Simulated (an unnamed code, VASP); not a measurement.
# Cross-check of K2S between VASP and the unnamed code

One calculation is typed for both programs; each brings its own data sets. How far apart do they land? The structure shown is the end of the unnamed-code relaxation below.

Main program and level: unnamed code; plane waves, with VASP 6.6.1 beside it; HSE06.

## (1) Set-up

It takes space group Fm-3m (No. 225, cubic). The conventional cell has a = 7.422 Å, b = 7.422 Å, c = 7.422 Å, α = 90.00°, β = 90.00°, γ = 90.00°. K has 4 S at 3.21 Å nearest. Nearest to S lie 8 K at 3.21 Å. Farther neighbours and most contacts between anions are not listed.

## (2) the unnamed code: relaxation, HSE06

The unnamed code runs on its default PAW (the set named soft_2) files.

This run makes the geometry at which the two programs are then compared.

Contents of input.yaml:

```yaml
crystal:
  lattice:
    - [0.0, 3.6955, 3.6955]
    - [3.6955, 0.0, 3.6955]
    - [3.6955, 3.6955, 0.0]
  atoms:
    - { symbol: K, position: [0.25, 0.25, 0.25] }
    - { symbol: K, position: [0.75, 0.75, 0.75] }
    - { symbol: S, position: [0.0, 0.0, 0.0] }
kpoints:
  mp_grid: { grid: [4, 4, 4] }
hamiltonian:
  xc: hse06
scf:
  occupations: { method: gaussian, width: 0.02 }
output:
  forces: true
  stress: true
  eigenvalues: true
relax:
  adjacent_minimum: "off"
  f_tol: 0.005
  max_steps: 15
  cell: { stress_tol: 0.03 }
```

Started as:

```
$ dft run input.yaml --threads 4 --pin off --max-ram 8192MiB --backend cpu --events-out ev --progress --plain --runs-dir out
```

Numbers of over 12 decimals in the logs are rounded to 6 here.

The program printed:

```text
Engine: dft, aarch64-unknown-linux-gnu
Pseudopotentials: kind: paw
Pseudopotential: K, paw, valence charge 9, recommended cutoff 420 eV (normal), K.paw
Pseudopotential: S, paw, valence charge 6, recommended cutoff 420 eV (normal), S.paw
Functional definition: HSE06
  parameter a = 0.25
  parameter omega = 0.11/bohr
  exchange = pbe_x - a*pbe_x_sr(omega) + a*exact_x_sr(omega)
  correlation = pbe_c
Crystal: 3 atoms, lattice volume = 100.937 Å³
Basis set: ecut = 420 eV, 1989 PW (Γ), exchange–correlation on 72×72×72 points (8 copies of the dense FFT grid, shifted against one another)
Bands: 16, of which v1, the nominal top of the filled ones, is band 12 counted from 1 (11 counted from 0)
Symmetry: 48 space group operations
Space group: Fm-3m (ITA 225), of the structure as read, at distance tolerance 4.7e-5 Å
k-points: 8 of 64
Non-local potential: K, projectors of the file, l = 0: 3, l = 1: 2, l = 2: 2
Non-local potential: S, projectors of the file, l = 0: 2, l = 1: 2, l = 2: 2
PAW form: soft (Blöchl's): semilocal exchange-correlation on the pseudo side does not see the compensation charge
PAW frozen core: K, regenerated for the run's functional, and the local potential with it (the file was generated under x = pbe(κ = 0.804, μ = 0.219515), c = pbe(β = 0.066725))
PAW frozen core: S, regenerated for the run's functional, and the local potential with it (the file was generated under x = pbe(κ = 0.804, μ = 0.219515), c = pbe(β = 0.066725))
PAW one-centre angular grid: K, 110 points (default); XC on 64 Gauss nodes
PAW one-centre angular grid: S, 110 points (default); XC on 64 Gauss nodes
Initial density: superposition of atomic densities (neutral atoms: chi_scale 0, normalization atom), corrected by the library's trained network
Initial wavefunctions: pseudopotential atomic-orbital guess
Functional: x = pbe(κ = 0.804, μ = 0.219515), c = pbe(β = 0.066725), warm-up for x = pbe(κ = 0.804, μ = 0.219515) + 0.25 (exact − pbe) at short range (hse, ω = 0.207870 Å⁻¹), c = pbe(β = 0.066725); HSE06 as pw.x's `hse` composes it (authors' and Libxc's form: `xc: wpbeh`)
SCF iter   1: F=—  HF=-3980.852523 eV  |F-HF|=—  |Δ(HF+E_count)|=         —  Δρ=5.77e-4  dr2=3.83e-4  ethr=1.77e-3  ⟨swp⟩=2.8  Hψ=951  notcnv=0
preconditioner: auto → none  [insulator: Δε(μ)=2.407 eV  Ē_g=14.034 eV  σ=0.020 eV  W_gap=1.00  n_scr=14 (ndim 8)  ℏωp=16.5 eV  f_vac=0.137  D(μ)=0.00/eV (n_scr^D=0)]
iter 2 solved again at ethr=1.29e-7 eV; its pass at ethr=1.60e-6 eV (dr2=3.10e-5 eV) is discarded
SCF iter   2: F=-3980.852697 eV  HF=-3980.852678 eV  |F-HF|=1.85e-5  |Δ(HF+E_count)|=   1.56e-4  Δρ=1.88e-4  dr2=3.14e-5  ethr=1.29e-7  ⟨swp⟩=2.1  Hψ=702  notcnv=0  defer=1
SCF 1 stopped early in 2 iterations: F = -3980.852697 eV  dr2 = 3.14e-5
  greatest PAW one-centre occupation: 0.988 electrons in one spin orbital (limit 2), on the K atom at site 1 (counted from 0), in its partial waves of l = 0
Initial density: handed on by an earlier stage of this run
Initial wavefunctions: those handed on with the density
Functional: x = pbe(κ = 0.804, μ = 0.219515) + 0.25 (exact − pbe) at short range (hse, ω = 0.207870 Å⁻¹), c = pbe(β = 0.066725); HSE06 as pw.x's `hse` composes it (authors' and Libxc's form: `xc: wpbeh`)
Exchange kernel: α = 0.2500, screened, ω = 0.2079 Å⁻¹, Wigner–Seitz truncation, v(0) = 1045.1507 eV·Å³, q-mesh 4×4×4, nearest image of the exchange supercell L = 20.90 Å, pair-density grid 20×20×20, without the augmentation charges, whose exchange is taken in its separable form by FFT convolution over the k-point mesh (sized by the pseudopotential files, 30×30×30 at the most), smooth part of the exact exchange by density-matrix convolution
Frozen-core exchange: fock
SCF iter   1: F=—  HF=-3983.279747 eV  |F-HF|=—  |Δ(HF+E_count)|=         —  Δρ=2.55e-3  dr2=8.60e-3  ethr=1.31e-6  ⟨swp⟩=9.4  Hψ=713  notcnv=0
preconditioner: auto → none  [insulator: Δε(μ)=3.344 eV  Ē_g=15.836 eV  σ=0.020 eV  W_gap=1.00  n_scr=14 (ndim 8)  ℏωp=16.5 eV  f_vac=0.137  D(μ)=0.00/eV (n_scr^D=0)]
SCF iter   2: F=—  HF=-3983.277383 eV  |F-HF|=—  |Δ(HF+E_count)|=   2.36e-3  Δρ=1.26e-3  dr2=1.39e-3  ethr=1.31e-6  ⟨swp⟩=4.5  Hψ=427  notcnv=0
SCF iter   3: F=—  HF=-3983.280477 eV  |F-HF|=—  |Δ(HF+E_count)|=   3.09e-3  Δρ=6.10e-4  dr2=5.38e-4  ethr=1.31e-6  ⟨swp⟩=4.9  Hψ=407  notcnv=0  defer=1
SCF iter   4: F=—  HF=-3983.280325 eV  |F-HF|=—  |Δ(HF+E_count)|=   1.51e-4  Δρ=1.02e-4  dr2=2.48e-5  ethr=1.31e-6  ⟨swp⟩=3.0  Hψ=251  notcnv=0
SCF iter   5: F=—  HF=-3983.280388 eV  |F-HF|=—  |Δ(HF+E_count)|=   6.29e-5  Δρ=6.72e-5  dr2=1.19e-5  ethr=6.91e-8  ⟨swp⟩=4.0  Hψ=302  notcnv=0
SCF iter   6: F=-3983.280385 eV  HF=-3983.280385 eV  |F-HF|=3.53e-7  |Δ(HF+E_count)|=   3.38e-6  Δρ=1.55e-5  dr2=5.93e-7  ethr=4.75e-8  ⟨swp⟩=3.0  Hψ=256  notcnv=0
[...]
Frozen-core exchange: fock
SCF iter   1: F=—  HF=-3983.281386 eV  |F-HF|=—  |Δ(HF+E_count)|=         —  Δρ=1.74e-5  dr2=1.26e-7  ethr=9.54e-8  ⟨swp⟩=5.5  Hψ=393  notcnv=0
preconditioner: auto → none  [insulator: Δε(μ)=3.291 eV  Ē_g=15.832 eV  σ=0.020 eV  W_gap=1.00  n_scr=14 (ndim 8)  ℏωp=16.4 eV  f_vac=0.149  D(μ)=0.00/eV (n_scr^D=0)]
[...]
SCF 9 stopped early in 4 iterations: F = -3983.281386 eV  dr2 = 4.67e-11
[...]
Exchange kernel: α = 0.2500, screened, ω = 0.2079 Å⁻¹, Wigner–Seitz truncation, v(0) = 1045.2339 eV·Å³, q-mesh 4×4×4, nearest image of the exchange supercell L = 20.99 Å, pair-density grid 20×20×20, without the augmentation charges, whose exchange is taken in its separable form by FFT convolution over the k-point mesh (sized by the pseudopotential files, 30×30×30 at the most), smooth part of the exact exchange by density-matrix convolution
Frozen-core exchange: fock
iter 1 solved again at ethr=2.14e-12 eV; its pass at ethr=1.00e-1 eV (dr2=5.14e-10 eV) is discarded
SCF iter   1: F=—  HF=-3983.281441 eV  |F-HF|=—  |Δ(HF+E_count)|=         —  Δρ=1.24e-5  dr2=1.83e-8  ethr=2.14e-12  ⟨swp⟩=20.0  Hψ=1397  notcnv=20
preconditioner: auto → none  [insulator: Δε(μ)=3.740 eV  Ē_g=16.294 eV  σ=0.020 eV  W_gap=1.00  n_scr=14 (ndim 8)  ℏωp=16.4 eV  f_vac=0.149  D(μ)=0.00/eV (n_scr^D=0)]
SCF iter   2: F=—  HF=-3983.281442 eV  |F-HF|=—  |Δ(HF+E_count)|=   7.91e-7  Δρ=6.08e-6  dr2=5.42e-9  ethr=2.14e-12  ⟨swp⟩=4.1  Hψ=350  notcnv=0  defer=3
SCF iter   3: F=—  HF=-3983.281442 eV  |F-HF|=—  |Δ(HF+E_count)|=   2.65e-7  Δρ=3.23e-7  dr2=1.06e-10  ethr=2.14e-12  ⟨swp⟩=3.4  Hψ=338  notcnv=0  defer=3
SCF iter   4: F=-3983.281443 eV  HF=-3983.281442 eV  |F-HF|=5.59e-9  |Δ(HF+E_count)|=  4.68e-10  Δρ=1.00e-7  dr2=9.55e-12  ethr=1.00e-12  ⟨swp⟩=3.0  Hψ=255  notcnv=0
SCF 11 converged in 4 iterations: F = -3983.281443 eV  dr2 = 9.55e-12
hybrid outer 1: dexx = +3.031e-8 eV, tail = 3.16e-10 eV
Exchange kernel: α = 0.2500, screened, ω = 0.2079 Å⁻¹, Wigner–Seitz truncation, v(0) = 1045.2339 eV·Å³, q-mesh 4×4×4, nearest image of the exchange supercell L = 20.99 Å, pair-density grid 20×20×20, without the augmentation charges, whose exchange is taken in its separable form by FFT convolution over the k-point mesh (sized by the pseudopotential files, 30×30×30 at the most), smooth part of the exact exchange by density-matrix convolution
Frozen-core exchange: fock
SCF iter   1: F=—  HF=-3983.281443 eV  |F-HF|=—  |Δ(HF+E_count)|=         —  Δρ=2.45e-7  dr2=1.57e-11  ethr=6.59e-12  ⟨swp⟩=19.8  Hψ=771  notcnv=11
preconditioner: auto → none  [insulator: Δε(μ)=3.291 eV  Ē_g=15.835 eV  σ=0.020 eV  W_gap=1.00  n_scr=14 (ndim 8)  ℏωp=16.4 eV  f_vac=0.149  D(μ)=0.00/eV (n_scr^D=0)]
SCF iter   2: F=-3983.281443 eV  HF=-3983.281443 eV  |F-HF|=6.28e-11  |Δ(HF+E_count)|=  2.82e-11  Δρ=3.95e-8  dr2=2.44e-13  ethr=1.00e-12  ⟨swp⟩=2.0  Hψ=224  notcnv=0
SCF 12 converged in 2 iterations: F = -3983.281443 eV  dr2 = 2.44e-13
  Residual-converged pass: ⟨swp⟩=4.0  Hψ=344  notcnv=0  max |occ|·‖R‖ = 7.4e-9 eV (tolerance 1.0e-8 eV)  dr2=3.86e-13  dr2_onsite=1.05e-13  max |Δocc| = 0.0e0
hybrid outer 2: dexx = +4.235e-12 eV, tail = 8.69e-13 eV, Δε = 7.10e-6 eV (about 3.55e-7 eV left of the loop's levels)
relax step   4: F+E_penalty+E_count = -3983.28144254 eV  Δ(F+E_penalty+E_count) = -5.631e-5 eV  max|allowed force component| = 2.429e-17 eV/Å  Δτ_max = 0.0000 Å  P = +0.002 GPa  Ω = 102.210 Å³  stress off target by 2.29e-3 GPa  SCF on the basis re-selected at this cell (its energy is not comparable with the rows above)  (6 SCF iters)
basis re-selected at this cell: Δ(F+E_penalty+E_count) = -5.631e-5 eV, ΔP = -0.000 GPa vs the last step (what re-selecting the basis moved, of the pressure what is left beyond the Pulay correction that the steps carried, after the strain that the cell walked since its last selection, with what the two solves' SCF thresholds leave and, on support functions, any second-order correction that the steps lacked; it is no m [...]
hybrid SCF converged: 2 outer / 6 inner (+0 warm-up), last move |dexx| = 4.23e-12 eV, tail = 8.69e-13 eV
Stability not checked: this state was not tested for a lower state beside it, because the functional holds exact exchange (a hybrid, or Hartree-Fock), whose exchange loop this test does not read (fock_operator; see scf.lower_state_search)
Free energy (F): -3983.281443 eV
Frozen-core exchange: fock
Harris-Foulkes:  -3983.281443 eV  (|F-HF|=6.28e-11)
Internal energy: -3983.281443 eV  (E = F + TS)
E sigma→0 (E₀):  -3983.281443 eV
Fermi energy:    3.529016 eV
--- Per-component energies (eV) ---
  E_band       = -267.698183
  E_kinetic    = 615.861858
  E_local      = -1379.233073  (includes V_loc(G=0)·N_el)
  E_nonlocal   = 53.546650
  E_hartree    = 481.782965
  E_xc         = -294.894283
  E_vxc        = -332.929030  (∫ρ·V_xc dr)
  E_exx        = -59.357171  (= α·E_x^exact, valence–valence)
  E_paw        = -2180.692396  (= ΣΔE_a)
  E_vpaw       = -69.796175  (= ΣTr[D̂ρ^β])
  E_aug_tail   = -0.000005  (compensation charges beyond the density's cutoff)
  E_ewald      = -1219.920384
  E_core_change = -0.375603  (= ΣΔE_core)
  E_smearing   = -0.000000  (= −TS)
  E_closure    = 0.000000  (closes the sum)
  Σ components = -3983.281443   (vs F -3983.281443, Δ=-4.55e-13)
--- Forces (eV/Å), atoms counted from 1 ---
  atom   1  K      0.00000000     0.00000000    -0.00000000
  atom   2  K     -0.00000000    -0.00000000    -0.00000000
  atom   3  S     -0.00000000     0.00000000     0.00000000
  max |Σ_I F_I| component: 2.08e-17 eV/Å
--- Stress (GPa, compression-positive) ---
        0.002293      -0.000000      -0.000000
       -0.000000       0.002293      -0.000000
       -0.000000      -0.000000       0.002293
  P = ⅓ Tr σ = 0.0023 GPa (0.023 kbar)
--- Band table (eV; the first three rows and the last of 8) ---
  k-point 0: bands = [... 8 lower, -8.7160, 1.7026, 1.7026, 1.7026, 5.1739, 8.5757, 8.5757, 10.6138]
  k-point 1: bands = [... 8 lower, -8.5977, 1.4121, 1.7637, 1.7637, 6.2396, 8.6382, 8.6382, 9.4885]
  k-point 2: bands = [... 8 lower, -8.4892, 1.2524, 1.8251, 1.8251, 7.5945, 7.9210, 8.8237, 8.8237]
  k-point 7: bands = [... 8 lower, -8.4349, 1.4972, 1.4972, 1.8679, 6.5577, 8.8172, 8.8172, 9.7146]
--- Relaxed structure (3 steps of the walk, 3 accepted, 1 SCFs on fresh bases) ---
  F+E_penalty+E_count = -3983.28144254 eV   max|allowed force component| = 2.429e-17 eV/Å   (the final SCF, on the basis selected at the relaxed cell)
  cell:  # Å, volume = 102.2103 Å³
    - [0, 3.710976, 3.710976]
    - [3.710976, 0, 3.710976]
    - [3.710976, 3.710976, 0]
  atoms:
    - { symbol: K, position: [0.250000, 0.250000, 0.250000] }
    - { symbol: K, position: [0.75, 0.75, 0.75] }
    - { symbol: S, position: [0, 0, 0] }
```

The job ended after 26 s (4 threads of Arm Neoverse V1, shared host; peak memory 1 GiB).

(Part 1 of 2 ends here.)

[Lines on the potential files, build, host, timing and source positions are cut from VASP's logs without a mark.]

[Logs are printed without paths, hosts, clocks, repeated set-up lines and the standing remarks that a program may print on its own settings, such as how far it seeks lower states.]

[Hosts, paths, dates, database ids (printed as entryN), source tags and the programs' standing remarks are cut or masked in the printed files.]

[VASP runs that did not converge can be left out without a line of their own.]
